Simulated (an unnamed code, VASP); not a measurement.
# Cross-check of YSi2Ni2 between VASP and the unnamed code

Aim: how closely do two programs agree when they are given the same cell, functional and k mesh? The cell comes out of the VASP series on this material, whose earlier steps may have relaxed, scaled or displaced it; both programs get it as it stands.

Calculated with the unnamed code; plane waves, with VASP 6.6.1 beside it; relaxation of cell and atoms at PBEsol.

## Step 1: Starting point

The structure is tetragonal, space group I4/mmm (No. 139). Conventional cell: a = 3.926 Å, b = 3.926 Å, c = 9.447 Å, α = 90.00°, β = 90.00°, γ = 90.00°. Nearest to Y lie 10 Si at 3.03 to 3.52 Å and 8 Ni at 3.07 Å. Ni has 4 Si at 2.28 Å and 4 Ni at 2.78 Å and 4 Y at 3.07 Å nearest. Si has 4 Ni at 2.28 Å and 1 Si at 2.41 Å and 5 Y at 3.03 to 3.52 Å nearest. Farther neighbours are not listed.

Coordinates:

```cif
data_structure
_symmetry_space_group_name_H-M 'I4/mmm'
_symmetry_Int_Tables_number 139
_cell_length_a 3.9256
_cell_length_b 3.9256
_cell_length_c 9.4468
_cell_angle_alpha 90.000
_cell_angle_beta 90.000
_cell_angle_gamma 90.000
_cell_volume 145.58
loop_
_atom_site_label
_atom_site_type_symbol
_atom_site_symmetry_multiplicity
_atom_site_Wyckoff_symbol
_atom_site_fract_x
_atom_site_fract_y
_atom_site_fract_z
_atom_site_occupancy
Y1 Y 2 a 0.00000 0.00000 0.00000 1
Ni1 Ni 4 d 0.50000 0.00000 0.25000 1
Si1 Si 4 e 0.50000 0.50000 0.12739 1
```

## Step 2: VASP: relaxation of cell and atoms, PBEsol

The relaxed volume is the usual yardstick between codes: its relative difference is about their pressure difference at one cell divided by the bulk modulus.

Lines of VASP's logs that name or quote its potential files are left out.

INCAR

```
SYSTEM = YSi2Ni2
PREC = Accurate
ENCUT = 450
EDIFF = 1E-06
NELM = 100
ISMEAR = 1
SIGMA = 0.15
LREAL = .FALSE.
ALGO = Normal
GGA = PS
NBANDS = 30
ISPIN = 2
MAGMOM = 0 1 1 0 0
LASPH = .TRUE.
LMAXMIX = 4
LORBIT = 11
LWAVE = .FALSE.
LCHARG = .FALSE.
KPAR = 8
IBRION = 2
NSW = 50
ISIF = 3
EDIFFG = -0.006
```

POSCAR

```
YSi2Ni2
1.0
   -1.9627919487      1.9627919487      4.7234243003
    1.9627919487     -1.9627919487      4.7234243003
    1.9627919487      1.9627919487     -4.7234243003
Y Ni Si
1 2 2
Direct
    0.0000000000      0.0000000000      0.0000000000
    0.2500000000      0.7500000000      0.5000000000
    0.7500000000      0.2500000000      0.5000000000
    0.6273899107      0.6273899107      0.0000000000
    0.3726100893      0.3726100893      0.0000000000
```

KPOINTS

```
Automatic mesh
0
Gamma
10 10 10
0 0 0
```

PAW data sets: Y_sv, Ni and Si (PBE family, release 64).

On the command line:

```bash
$ mpirun -np 8 vasp_std
```

Numbers of over 12 decimals in the logs are rounded to 6 here.

What it wrote:

```text
[banner, memory and clock lines left out]
running    8 mpi-ranks, on    1 nodes
 distrk:  each k-point on    1 cores,    8 groups
 distr:  one band on    1 cores,    1 groups

 POSCAR found type information on POSCAR Y NiSi
 POSCAR found :  3 types and       5 ions
|                                                                             |
|           W    W    AA    RRRRR   N    N  II  N    N   GGGG   !!!           |
|           W    W   A  A   R    R  NN   N  II  NN   N  G    G  !!!           |
|           W    W  A    A  R    R  N N  N  II  N N  N  G       !!!           |
|           W WW W  AAAAAA  RRRRR   N  N N  II  N  N N  G  GGG   !            |
|           WW  WW  A    A  R   R   N   NN  II  N   NN  G    G                |
|           W    W  A    A  R    R  N    N  II  N    N   GGGG   !!!           |
|                                                                             |
|     For optimal performance we recommend to set                             |
|       NCORE = 2 up to number-of-cores-per-socket                            |
|     NCORE specifies how many cores store one orbital (NPAR=cpu/NCORE).      |
|     This setting can greatly improve the performance of VASP for DFT.       |
|     The default, NCORE=1 might be grossly inefficient on modern             |
|     multi-core architectures or massively parallel machines. Do your        |
|     Unfortunately you need to use the default for GW and RPA                |
|     calculations (for HF NCORE is supported but not extensively tested      |
|     yet).                                                                   |
|                                                                             |

|                                                                             |
|               ----> ADVICE to this user running VASP <----                  |
|                                                                             |
|     You enforced a specific xc type in the INCAR file but a different       |
|     [... a line on the potential file left out ...]
|     I HOPE YOU KNOW WHAT YOU ARE DOING!                                     |
|                                                                             |

 LDA part: xc-table for (Slater+PW92), standard interpolation
 POSCAR, INCAR and KPOINTS ok, starting setup
 FFT: planning ... GRIDC
 FFT: planning ... GRID_SOFT
 FFT: planning ... GRID
 WAVECAR not read
 entering main loop
       N       E                     dE             d eps       ncg     rms          rms(c)
DAV:   1     0.221273642308E+03    0.22127E+03   -0.15808E+04 12240   0.128E+03
DAV:   2    -0.237470653680E+02   -0.24502E+03   -0.23380E+03 12570   0.309E+02
DAV:   3    -0.392303839994E+02   -0.15483E+02   -0.15008E+02 14812   0.831E+01
DAV:   4    -0.399076274802E+02   -0.67724E+00   -0.67237E+00 18354   0.147E+01
DAV:   5    -0.399200460855E+02   -0.12419E-01   -0.12413E-01 15202   0.188E+00    0.418E+01
DAV:   6    -0.491802483407E+02   -0.92602E+01   -0.88346E+01 14672   0.143E+02    0.371E+01
DAV:   7    -0.351220030725E+02    0.14058E+02   -0.36312E+01 15506   0.945E+01    0.162E+01
DAV:   8    -0.359436266038E+02   -0.82162E+00   -0.66404E+00 19456   0.258E+01    0.156E+01
DAV:   9    -0.351916328960E+02    0.75199E+00   -0.32672E+00 15594   0.252E+01    0.508E+00
DAV:  10    -0.352402568785E+02   -0.48624E-01   -0.17905E-01 17028   0.443E+00    0.277E+00
DAV:  11    -0.352272939559E+02    0.12963E-01   -0.40230E-02 16794   0.264E+00    0.125E+00
DAV:  12    -0.352272309756E+02    0.62980E-04   -0.55743E-03 16396   0.473E-01    0.626E-01
DAV:  13    -0.352258579055E+02    0.13731E-02   -0.14822E-03 18810   0.476E-01    0.243E-01
DAV:  14    -0.352257874276E+02    0.70478E-04   -0.40642E-04 18604   0.206E-01    0.124E-01
DAV:  15    -0.352257212996E+02    0.66128E-04   -0.12643E-04 17880   0.149E-01    0.409E-02
DAV:  16    -0.352257229182E+02   -0.16186E-05   -0.20039E-05 14168   0.256E-02    0.306E-02
DAV:  17    -0.352257194001E+02    0.35181E-05   -0.59956E-06 13834   0.347E-02    0.712E-03
DAV:  18    -0.352257195610E+02   -0.16094E-06   -0.12652E-06  8214   0.105E-02
   1 F= -.35225720E+02 E0= -.35225281E+02  d E =-.352257E+02  mag=     0.0001
[...]
2 F= -.35225643E+02 E0= -.35225197E+02  d E =0.761414E-04  mag=     0.0000
[...]
3 F= -.35225721E+02 E0= -.35225280E+02  d E =-.121265E-05  mag=    -0.0000
[...]
4 F= -.35225721E+02 E0= -.35225282E+02  d E =-.149860E-05  mag=    -0.0000
 curvature:  -0.01 expect dE=-0.159E-06 dE for cont linesearch -0.151E-06
 ZBRENT: interpolating
 opt :   0.0509  next Energy=   -35.225722 (dE=-0.203E-05)
 bond charge predicted
       N       E                     dE             d eps       ncg     rms          rms(c)
DAV:   1    -0.352257221009E+02   -0.82445E-06   -0.10207E-05 13858   0.382E-02    0.125E-02
DAV:   2    -0.352257260471E+02   -0.39462E-05   -0.30017E-05 14744   0.843E-02    0.211E-02
DAV:   3    -0.352257206344E+02    0.54127E-05   -0.14973E-05 14290   0.613E-02    0.226E-03
DAV:   4    -0.352257205876E+02    0.46807E-07   -0.40169E-07  6636   0.344E-03
   5 F= -.35225721E+02 E0= -.35225281E+02  d E =-.102657E-05  mag=     0.0000
 curvature:  -0.03 expect dE=-0.153E-07 dE for cont linesearch -0.195E-08
 trial: gam= 0.03358 g(F)=  0.223E-06 g(S)=  0.376E-06 ort =-0.278E-05 (trialstep = 0.810E+00)
 search vector abs. value=  0.526E-06
 reached required accuracy - stopping structural energy minimisation
```

OUTCAR, selected parts (step 2):

```text
ion  position               nearest neighbor table
   1  0.000  0.000  0.000-   4 3.03   4 3.03   5 3.03   4 3.03   5 3.03   5 3.03   4 3.03   5 3.03
                             2 3.07   3 3.07   3 3.07   2 3.07   3 3.07   2 3.07   2 3.07   3 3.07
   2  0.250  0.750  0.500-   5 2.28   4 2.28   5 2.28   4 2.28   3 2.78   3 2.78   3 2.78   3 2.78
                             1 3.07   1 3.07   1 3.07   1 3.07
   3  0.750  0.250  0.500-   5 2.28   4 2.28   5 2.28   4 2.28   2 2.78   2 2.78   2 2.78   2 2.78
                             1 3.07   1 3.07   1 3.07   1 3.07
   4  0.627  0.627  0.000-   2 2.28   3 2.28   2 2.28   3 2.28   5 2.41   1 3.03   1 3.03   1 3.03
                             1 3.03   1 3.52
   5  0.373  0.373  0.000-   2 2.28   3 2.28   2 2.28   3 2.28   4 2.41   1 3.03   1 3.03   1 3.03
                             1 3.03   1 3.52

  LATTYP: Found a body centered tetragonal cell.
 ALAT       =     3.9255838974
 C/A-ratio  =     2.4064824106

 Subroutine GETGRP returns: Found 16 space group operations
 (whereof 16 operations were pure point group operations)

The static configuration has the point symmetry D_4h.

 Found    102 irreducible k-points:

   k-points           NKPTS =    102   k-points in BZ     NKDIM =    102   number of bands    NBANDS=     30

   dimension x,y,z NGX =    40 NGY =   40 NGZ =   40
   dimension x,y,z NGXF=    80 NGYF=   80 NGZF=   80

   ENCUT  =  450.0 eV  33.07 Ry    5.75 a.u.   9.48  9.48  9.48*2*pi/ulx,y,z

   NELECT =      39.0000    total number of electrons

 k-points in reciprocal lattice and weights: Automatic mesh
   0.00000000  0.00000000  0.00000000       0.001
   0.10000000  0.00000000 -0.00000000       0.008
   0.20000000  0.00000000 -0.00000000       0.008
   0.30000000  0.00000000 -0.00000000       0.008
   0.40000000 -0.00000000  0.00000000       0.008
   0.50000000  0.00000000  0.00000000       0.004
   0.10000000  0.10000000 -0.00000000       0.008
   0.20000000  0.10000000  0.00000000       0.016
   0.30000000  0.10000000 -0.00000000       0.016
[...]
-0.40000000 -0.40000000  0.40000000       0.002
   0.50000000  0.50000000  0.50000000       0.001

 average (electrostatic) potential at core
       1 -31.7346       2 -83.2746       3 -83.2746       4 -80.6431       5 -80.6431

 E-fermi :   7.9610

 spin component 1
 k-point     1 :       0.0000    0.0000    0.0000
  band No.  band energies     occupation
    ...
     16       6.4852      1.00000
     17       6.6710      1.00000
     18       6.6710      1.00000
     19       7.1151      1.00000
     20       7.4311      1.00000
     21       9.8739     -0.00000
     22       9.8739     -0.00000
     23      11.0611      0.00000
     24      11.6055      0.00000
     25      12.6256      0.00000
    ...

 k-point     2 :       0.1000    0.0000   -0.0000
  band No.  band energies     occupation
    ...
     16       6.4439      1.00000
     17       6.5197      1.00000
     18       6.5800      1.00000
     19       7.3483      1.00000
     20       7.4041      1.00000
     21       9.4341     -0.00000
     22       9.8067     -0.00000
     23      11.6760      0.00000
     24      11.9738      0.00000
     25      12.3448      0.00000
    ...

 k-point     3 :       0.2000    0.0000   -0.0000
  band No.  band energies     occupation
    ...
     16       6.3195      1.00000
     17       6.3298      1.00000
     18       6.6129      1.00000
     19       7.4111      1.00000
     20       7.7549      1.03266
     21       8.9276     -0.00000
     22       9.9197     -0.00000
     23      11.6212      0.00000
     24      12.6877      0.00000
     25      12.9977      0.00000
    ...

 k-point     4 :       0.3000    0.0000   -0.0000
  band No.  band energies     occupation
    ...
     16       6.1371      1.00000
     17       6.2281      1.00000
     18       6.6519      1.00000
     19       7.7674      1.03484
     20       7.9281      0.68081
     21       8.9758     -0.00000
     22      10.4013     -0.00000
     23      11.0717      0.00000
     24      12.5307      0.00000
     25      12.7040      0.00000
    ...

 k-point     5 :       0.4000   -0.0000    0.0000
  band No.  band energies     occupation
    ...
     15       5.8713      1.00000
     16       5.9291      1.00000
     17       6.1865      1.00000
     18       6.5867      1.00000
     19       7.8045      1.02908
     20       8.5102     -0.00000
     21       9.6505     -0.00000
     22      10.3254     -0.00000
     23      11.2614      0.00000
     24      11.5636      0.00000
    ...

 k-point     6 :       0.5000    0.0000    0.0000
  band No.  band energies     occupation
    ...
     15       5.7848      1.00000
     16       5.8129      1.00000
     17       6.1734      1.00000
     18       6.5544      1.00000
     19       7.7410      1.02909
     20       9.3421     -0.00000
     21       9.5437     -0.00000
     22      10.5294     -0.00000
     23      10.5898     -0.00000
     24      11.8822      0.00000
    ...

  Total       -0.0002474     -0.0002474      0.0062366      0.0000000      0.0000000      0.0000000
  in kB       -0.0054471     -0.0054471      0.1372864      0.0000000      0.0000000      0.0000000
  external PRESSURE =       0.0421307 kB  Pullay stress =       0.0000000 kB

  energy-cutoff  :      450.00
  volume of cell :       72.78
      direct lattice vectors                 reciprocal lattice vectors
    -1.962733270  1.962733270  4.723297246     0.000000000  0.254746790  0.105858254
     1.962733270 -1.962733270  4.723297246     0.254746790  0.000000000  0.105858254
     1.962733270  1.962733270 -4.723297246     0.254746790  0.254746790  0.000000000

 POSITION                                       TOTAL-FORCE (eV/Angst)
 -----------------------------------------------------------------------------------
      0.00000      0.00000      0.00000        -0.000000     -0.000000     -0.000000
      1.96273      0.00000      2.36165        -0.000000     -0.000000     -0.000000
      0.00000      1.96273      2.36165        -0.000000     -0.000000     -0.000000
      0.00000      0.00000      5.92669        -0.000000     -0.000000     -0.001520
      0.00000      0.00000      3.51990         0.000000      0.000000      0.001520
 -----------------------------------------------------------------------------------
    total drift:                                0.000000     -0.000000     -0.000000

  FREE ENERGIE OF THE ION-ELECTRON SYSTEM (eV)
  ---------------------------------------------------
  free  energy   TOTEN  =       -35.2257205876 eV

  energy  without entropy=      -35.2244028994  energy(sigma->0) =      -35.22528136

 reached required accuracy - stopping structural energy minimisation

 total charge
# of ion       s       p       d       f       tot
--------------------------------------------------
    1        2.174   6.407   1.070   0.045   9.696
    2        0.508   0.592   8.443   0.000   9.544
    3        0.508   0.592   8.443   0.000   9.544
    4        0.752   0.937   0.000   0.000   1.690
    5        0.752   0.937   0.000   0.000   1.690
--------------------------------------------------
tot          4.695   9.467  17.957   0.045  32.163

 magnetization (x)
# of ion       s       p       d       f       tot
--------------------------------------------------
    1       -0.000   0.000  -0.000   0.000  -0.000
    2        0.000   0.000   0.000   0.000   0.000
    3        0.000   0.000   0.000   0.000   0.000
    4       -0.000   0.000   0.000   0.000  -0.000
    5       -0.000   0.000   0.000   0.000  -0.000
--------------------------------------------------
tot          0.000   0.000   0.000   0.000   0.000

[... 2 further parts left out ...]
```

CONTCAR:

```
YSi2Ni2
   1.00000000000000
    -1.9627332704349536    1.9627332704349536    4.7232972460420211
     1.9627332704349536   -1.9627332704349536    4.7232972460420211
     1.9627332704349536    1.9627332704349536   -4.7232972460420211
  Y               Ni              Si
     1     2     2
Direct
     0.0000000000000000    0.0000000000000000    0.0000000000000000
     0.2500000000000000    0.7500000000000000    0.5000000000000000
     0.7500000000000000    0.2500000000000000    0.5000000000000000
     0.6273895148267039    0.6273895148267039    0.0000000000000000
     0.3726104851732960    0.3726104851732960    0.0000000000000000
```

The moments of the start collapse, so the state is non-magnetic; other starts or orders were not tried. The run keeps the 16 symmetry operations of its start, so it cannot find a distortion of lower symmetry.

(Continued in part 2 of 2.)

[Lines on the potential files, build, host, timing and source positions are cut from VASP's logs without a mark.]

[Logs are printed without paths, hosts, clocks, repeated set-up lines and the standing remarks that a program may print on its own settings, such as how far it seeks lower states.]

[Hosts, paths, dates, database ids (printed as entryN), source tags and the programs' standing remarks are cut or masked in the printed files.]
